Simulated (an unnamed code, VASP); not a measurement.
# NiTe2: VASP beside the unnamed code, part 2 of 2

One calculation is typed for both programs; each brings its own data sets. How far apart do they land? Of the first pair: The structure shown is the start of the unnamed-code relaxation below; VASP solves that cell, so the two are compared at the walk's first step.

VASP 6.6.1 and the unnamed code.

So far: Starting point; the unnamed code: relaxation, PBE.

## (3) VASP: single point, PBE, start cell, pair 1

Level of this step: PBE, zero-moment start; plane waves and PAW (Te, Ni) (VASP).

The same cell, functional, mesh and smearing now go to VASP, with its own data sets.

Lines of VASP's logs that name or quote its potential files are left out.

INCAR reads:

```
SYSTEM = NiTe2
PREC = Accurate
ENCUT = 520
EDIFF = 1E-06
NELM = 200
ISMEAR = -1
SIGMA = 0.05
LREAL = .FALSE.
ALGO = Normal
GGA = PE
NBANDS = 18
ISPIN = 2
MAGMOM = 0 0 -0
LASPH = .TRUE.
LMAXMIX = 4
LORBIT = 11
LWAVE = .FALSE.
LCHARG = .FALSE.
ISIF = 2
LDIPOL = .TRUE.
IDIPOL = 3
DIPOL = 0.5 0.5 0.323
LVHAR = .TRUE.
GGA_COMPAT = .FALSE.
NELMDL = -8
KPAR = 2
```

POSCAR reads:

```
NiTe2
1.0
    3.9051920000      0.0000000000      0.0000000000
   -1.9525960000      3.3819960000      0.0000000000
    0.0000000000      0.0000000000     28.7594440000
Te Ni
2 1
Direct
    0.0000000000      0.0000000000      0.3658419474
    0.6666666667      0.3333333333      0.2796190705
    0.3333333333      0.6666666667      0.3227305090
```

KPOINTS reads:

```
Automatic mesh
0
Gamma
8 8 1
0 0 0
```

The projector-augmented-wave data sets are Te and Ni (PBE family, release 64).

The run is started by

```console
mpirun -np 2 vasp_std
```

Numbers of over 12 decimals in the logs are rounded to 6 here.

The program printed:

```text
[banner, memory and clock lines left out]
running    2 mpi-ranks, on    1 nodes
 distrk:  each k-point on    1 cores,    2 groups
 distr:  one band on    1 cores,    1 groups

 POSCAR found type information on POSCAR TeNi
 POSCAR found :  2 types and       3 ions
 LDA part: xc-table for (Slater+PW92), standard interpolation
 POSCAR, INCAR and KPOINTS ok, starting setup
 FFT: planning ... GRIDC
 FFT: planning ... GRID_SOFT
 FFT: planning ... GRID
 WAVECAR not read
 entering main loop
       N       E                     dE             d eps       ncg     rms          rms(c)
DAV:   1     0.135324426354E+03    0.13532E+03   -0.67041E+03   720   0.848E+02
DAV:   2     0.400595843788E+00   -0.13492E+03   -0.12941E+03   906   0.193E+02
DAV:   3    -0.128790380083E+02   -0.13280E+02   -0.12942E+02   920   0.635E+01
DAV:   4    -0.133441258543E+02   -0.46509E+00   -0.46475E+00  1084   0.124E+01
DAV:   5    -0.133508689678E+02   -0.67431E-02   -0.67428E-02  1158   0.140E+00
DAV:   6    -0.133510260477E+02   -0.15708E-03   -0.15708E-03  1102   0.141E-01
DAV:   7    -0.133510311095E+02   -0.50618E-05   -0.50615E-05  1156   0.241E-02
DAV:   8    -0.133510312681E+02   -0.15868E-06   -0.15855E-06   954   0.328E-03    0.143E+01
DAV:   9    -0.186656809735E+02   -0.53146E+01   -0.55314E+01   786   0.124E+02    0.247E+01
DAV:  10    -0.130954403449E+02    0.55702E+01   -0.80790E+00   920   0.573E+01    0.952E+00
DAV:  11    -0.126465193664E+02    0.44892E+00   -0.82121E+00  1016   0.568E+01    0.837E+00
DAV:  12    -0.121608752854E+02    0.48564E+00   -0.24526E+00   854   0.230E+01    0.194E+00
DAV:  13    -0.121814624105E+02   -0.20587E-01   -0.16864E-01  1022   0.430E+00    0.195E+00
DAV:  14    -0.121667304925E+02    0.14732E-01   -0.52247E-02   960   0.390E+00    0.751E-01
[...]
DAV:  23    -0.121663244341E+02   -0.22457E-04   -0.18324E-06   702   0.825E-03    0.724E-03
DAV:  24    -0.121663324068E+02   -0.79727E-05   -0.42940E-07   762   0.865E-03    0.319E-03
DAV:  25    -0.121663403165E+02   -0.79097E-05   -0.48248E-07   708   0.607E-03    0.152E-03
DAV:  26    -0.121663440519E+02   -0.37353E-05   -0.12257E-07   758   0.354E-03    0.177E-03
DAV:  27    -0.121663481605E+02   -0.41087E-05   -0.11743E-07   738   0.284E-03    0.105E-03
DAV:  28    -0.121663492195E+02   -0.10590E-05   -0.20216E-08   758   0.194E-03    0.571E-04
DAV:  29    -0.121663503142E+02   -0.10947E-05   -0.12473E-08   704   0.650E-04    0.154E-04
DAV:  30    -0.121663506577E+02   -0.34350E-06   -0.48376E-09   744   0.408E-04
   1 F= -.12166351E+02 E0= -.12160318E+02  d E =-.120660E-01  mag=     0.0000
```

From OUTCAR (step 3):

```text
ion  position               nearest neighbor table
   1  0.000  0.000  0.366-   3 2.57   3 2.57   3 2.57   2 3.35   2 3.35   2 3.35
   2  0.667  0.333  0.280-   3 2.57   3 2.57   3 2.57   1 3.35   1 3.35   1 3.35
   3  0.333  0.667  0.323-   1 2.57   1 2.57   2 2.57   2 2.57   1 2.57   2 2.57

  LATTYP: Found a hexagonal cell.
 ALAT       =     3.9051920000
 C/A-ratio  =     7.3644123003

 Subroutine GETGRP returns: Found 12 space group operations
 (whereof  6 operations were pure point group operations)

The static configuration has the point symmetry C_3v.
 The point group associated with its full space group is D_3d.

 Found     10 irreducible k-points:

   k-points           NKPTS =     10   k-points in BZ     NKDIM =     10   number of bands    NBANDS=     18

   dimension x,y,z NGX =    30 NGY =   30 NGZ =  216
   dimension x,y,z NGXF=    60 NGYF=   60 NGZF=  432

   ENCUT  =  520.0 eV  38.22 Ry    6.18 a.u.   7.26  7.26 53.47*2*pi/ulx,y,z

   NELECT =      22.0000    total number of electrons

 k-points in reciprocal lattice and weights: Automatic mesh
   0.00000000  0.00000000  0.00000000       0.016
   0.12500000  0.00000000  0.00000000       0.094
   0.25000000  0.00000000  0.00000000       0.094
   0.37500000  0.00000000  0.00000000       0.094
   0.50000000  0.00000000  0.00000000       0.047
   0.12500000  0.12500000  0.00000000       0.094
   0.25000000  0.12500000  0.00000000       0.188
   0.37500000  0.12500000  0.00000000       0.188
   0.25000000  0.25000000  0.00000000       0.094
   0.37500000  0.25000000  0.00000000       0.094

 dipolmoment           0.000000      0.000000      0.000002 electrons x Angstroem

 average (electrostatic) potential at core
       1 -97.0866       2 -97.0866       3 -94.1077

 E-fermi :  -2.0320

 spin component 1
 k-point     1 :       0.0000    0.0000    0.0000
  band No.  band energies     occupation
    ...
      7      -4.5311      1.00000
      8      -3.7310      1.00000
      9      -2.6127      0.99999
     10      -2.1742      0.94502
     11      -2.1742      0.94502
     12      -0.9676      0.00000
     13      -0.9676      0.00000
     14       1.5340      0.00000
     15       1.5956      0.00000
     16       2.2338      0.00000
    ...

 k-point     2 :       0.1250    0.0000    0.0000
  band No.  band energies     occupation
    ...
      7      -4.6063      1.00000
      8      -3.9025      1.00000
      9      -3.0714      1.00000
     10      -2.6107      0.99999
     11      -2.3556      0.99846
     12      -1.5302      0.00004
     13      -0.8583      0.00000
     14       1.8337      0.00000
     15       1.9279      0.00000
     16       2.5007      0.00000
    ...

 k-point     3 :       0.2500    0.0000    0.0000
  band No.  band energies     occupation
    ...
      7      -4.7753      1.00000
      8      -4.2706      1.00000
      9      -3.7205      1.00000
     10      -3.3911      1.00000
     11      -2.5879      0.99999
     12      -1.8704      0.03797
     13      -0.8045      0.00000
     14       1.5838      0.00000
     15       2.2737      0.00000
     16       2.6024      0.00000
    ...

 k-point     4 :       0.3750    0.0000    0.0000
  band No.  band energies     occupation
    ...
      7      -4.9001      1.00000
      8      -4.4301      1.00000
      9      -4.1116      1.00000
     10      -4.0917      1.00000
     11      -3.3786      1.00000
     12      -1.5049      0.00003
     13      -0.8229      0.00000
     14       0.9980      0.00000
     15       2.6591      0.00000
     16       3.2403      0.00000
    ...

 k-point     5 :       0.5000    0.0000    0.0000
  band No.  band energies     occupation
    ...
      7      -4.8801      1.00000
      8      -4.4498      1.00000
      9      -4.3576      1.00000
     10      -4.1539      1.00000
     11      -3.8411      1.00000
     12      -1.4062      0.00000
     13      -0.8362      0.00000
     14       0.7925      0.00000
     15       2.9637      0.00000
     16       3.4967      0.00000
    ...

 k-point     6 :       0.1250    0.1250    0.0000
  band No.  band energies     occupation
    ...
      7      -4.8208      1.00000
      8      -4.2290      1.00000
      9      -3.5363      1.00000
     10      -3.4097      1.00000
     11      -2.0981      0.78934
     12      -1.5800      0.00012
     13      -1.4176      0.00000
     14       2.2239      0.00000
     15       2.2478      0.00000
     16       2.7284      0.00000
    ...

  Total       -0.2226358     -0.2226359      1.1031455      0.0000000      0.0000000      0.0000000
  in kB       -0.9390953     -0.9390956      4.6531537      0.0000000      0.0000000      0.0000000
  external PRESSURE =       0.9249876 kB  Pullay stress =       0.0000000 kB

  energy-cutoff  :      520.00
  volume of cell :      379.84
      direct lattice vectors                 reciprocal lattice vectors
     3.905192000  0.000000000  0.000000000     0.256069356  0.147841689  0.000000000
    -1.952596000  3.381996000  0.000000000     0.000000000  0.295683378  0.000000000
     0.000000000  0.000000000 28.759444000     0.000000000  0.000000000  0.034771187

 POSITION                                       TOTAL-FORCE (eV/Angst)
 -----------------------------------------------------------------------------------
      0.00000      0.00000     10.52141        -0.000000      0.000000      0.446366
      1.95260      1.12733      8.04169         0.000000     -0.000000     -0.446366
     -0.00000      2.25466      9.28155         0.000000      0.000000      0.000000
 -----------------------------------------------------------------------------------
    total drift:                               -0.000000      0.000000     -0.000032

  FREE ENERGIE OF THE ION-ELECTRON SYSTEM (eV)
  ---------------------------------------------------
  free  energy   TOTEN  =       -12.1663506577 eV

  energy  without entropy=      -12.1542846201  energy(sigma->0) =      -12.16031764

 vacuum level on the upper side and lower side of the slab         2.271         2.271

 total charge
# of ion       s       p       d       tot
------------------------------------------
    1        1.394   1.890   0.053   3.337
    2        1.394   1.890   0.053   3.337
    3        0.439   0.529   8.370   9.338
--------------------------------------------------
tot          3.228   4.309   8.475  16.012

 magnetization (x)
# of ion       s       p       d       tot
------------------------------------------
    1       -0.000  -0.000   0.000  -0.000
    2       -0.000  -0.000   0.000  -0.000
    3        0.000   0.000   0.000   0.000
--------------------------------------------------
tot         -0.000   0.000   0.000   0.000

[... 5 further parts left out ...]
```

This run allows spin, but its moments start at zero, where symmetry between the spins tends to hold them, although Ni can carry a moment.

## (4) Differences

Known differences besides the potentials themselves: the unnamed code cuts the interaction across the vacuum, VASP repeats the sheet with a dipole correction (LDIPOL); the data sets hold 50 valence electrons in the unnamed code (on its default PAW (the set named soft_2) files) and 22 in VASP; the cutoff is 420 eV in the unnamed code and 520 eV in VASP. Total energies have different zeros and are not compared.

Forces (eV/Å; atoms numbered as in POSCAR):

| atom | unnamed code x, y, z | VASP x, y, z |
| --- | --- | --- |
| Te1 | 0.000, 0.000, 0.461 | 0.000, 0.000, 0.446 |
| Te2 | 0.000, 0.000, -0.461 | 0.000, 0.000, -0.446 |
| Ni3 | 0.000, 0.000, 0.000 | 0.000, 0.000, 0.000 |

The forces differ by 7.0 meV/Å r.m.s., which is 3.3 % of the r.m.s. force of 0.210 eV/Å (both taken over all components). Moments aren't recorded for both runs of this pair, so they may hold unlike magnetic states. Where the cell holds vacuum, a pressure given here is an average over it and none of the material.

## (5) the unnamed code: relaxation, PBE

This run makes the geometry at which the two programs are then compared.

The structure compared here is the end of the unnamed-code relaxation.

This is the run of step 2 again, met here at its other cell.

## (6) VASP: single point, PBE, relaxed cell, pair 2

The same cell, functional, mesh and smearing now go to VASP, with its own data sets.

INCAR is that of step 3.

POSCAR reads:

```
NiTe2
1.0
    3.7392262247     -0.0000000028      0.0000000000
   -1.8696131099      3.2382649024      0.0000000000
    0.0000000000      0.0000000000     28.7594440251
Te Ni
2 1
Direct
    0.0000000000      0.0000000000      0.3714949401
    0.6666666667      0.3333333333      0.2739660773
    0.3333333333      0.6666666667      0.3227305087
```

KPOINTS is that of step 3.

The run is started by

```console
mpirun -np 2 vasp_std
```

The program printed:

```text
[... set-up lines as in an earlier step ...]
 entering main loop
       N       E                     dE             d eps       ncg     rms          rms(c)
DAV:   1     0.136819572084E+03    0.13682E+03   -0.67860E+03   720   0.856E+02
DAV:   2     0.626729110918E-01   -0.13676E+03   -0.13182E+03   946   0.194E+02
DAV:   3    -0.129686834991E+02   -0.13031E+02   -0.12803E+02   894   0.632E+01
DAV:   4    -0.134551718073E+02   -0.48649E+00   -0.48463E+00  1100   0.128E+01
[...]
DAV:  27    -0.122332379595E+02   -0.15852E-05   -0.10098E-08   712   0.599E-04    0.140E-04
DAV:  28    -0.122332390699E+02   -0.11104E-05   -0.19046E-08   626   0.372E-04    0.143E-04
DAV:  29    -0.122332392668E+02   -0.19693E-06   -0.10825E-09   716   0.387E-04
   1 F= -.12233239E+02 E0= -.12227559E+02  d E =-.113604E-01  mag=    -0.0000
```

Hardware: 2 MPI ranks of Intel Xeon Platinum 8559C (Emerald Rapids), shared host.

From OUTCAR (step 6):

```text
  Total       -0.0495214     -0.0495214     -0.0000483     -0.0000000     -0.0000000      0.0000000
  in kB       -0.2278393     -0.2278393     -0.0002221     -0.0000000     -0.0000000      0.0000000
  external PRESSURE =      -0.1519669 kB  Pullay stress =       0.0000000 kB

 POSITION                                       TOTAL-FORCE (eV/Angst)
 -----------------------------------------------------------------------------------
      0.00000      0.00000     10.68399        -0.000000      0.000000      0.001202
      1.86961      1.07942      7.87911        -0.000000     -0.000000     -0.001202
      0.00000      2.15884      9.28155         0.000000     -0.000000      0.000000
 -----------------------------------------------------------------------------------
    total drift:                               -0.000002      0.000001      0.000034

  FREE ENERGIE OF THE ION-ELECTRON SYSTEM (eV)
  ---------------------------------------------------
  free  energy   TOTEN  =       -12.2332392668 eV

  energy  without entropy=      -12.2218789082  energy(sigma->0) =      -12.22755909

 magnetization (x)
# of ion       s       p       d       tot
------------------------------------------
    1        0.000   0.000  -0.000   0.000
    2        0.000   0.000  -0.000   0.000
    3       -0.000   0.000   0.000   0.000
--------------------------------------------------
tot          0.000   0.000   0.000   0.000

[... 1 part as in an earlier step ...]

[... 2 further parts left out ...]
[key lines of the parts left out:]
E-fermi :  -1.9919
```

## (7) Comparison

What differs besides the data sets and the points named for the pairs above, as far as they apply: the data sets hold 50 valence electrons in the unnamed code (on its default PAW (the set named soft_2) files) and 22 in VASP. Total energies have different zeros and are not compared.

Where the cell holds vacuum, a pressure given here is an average over it and none of the material.

## (8) What came out

* r.m.s. force difference (single point, PBE, start cell, pair 1): 3.3 % of the r.m.s. force
* r.m.s. force difference (single point, PBE, relaxed cell, pair 2): 0.9 meV/Å

**Reading.** The r.m.s. force difference is 3.3 % of the r.m.s. force (single point, PBE, start cell, pair 1), beyond the 3 % picked in this series as the mark of a large difference. The data sets hold unlike numbers of valence electrons (50 in the unnamed code and 22 in VASP), so part of the differences may come from the potentials. Such differences can come from data sets, numerical settings and the points named under the comparisons, not from the functional's error against experiment.

[Lines on the potential files, build, host, timing and source positions are cut from VASP's logs without a mark.]

[Logs are printed without paths, hosts, clocks, repeated set-up lines and the standing remarks that a program may print on its own settings, such as how far it seeks lower states.]

[Hosts, paths, dates, database ids (printed as entryN), source tags and the programs' standing remarks are cut or masked in the printed files.]

[VASP runs that did not converge can be left out without a line of their own.]
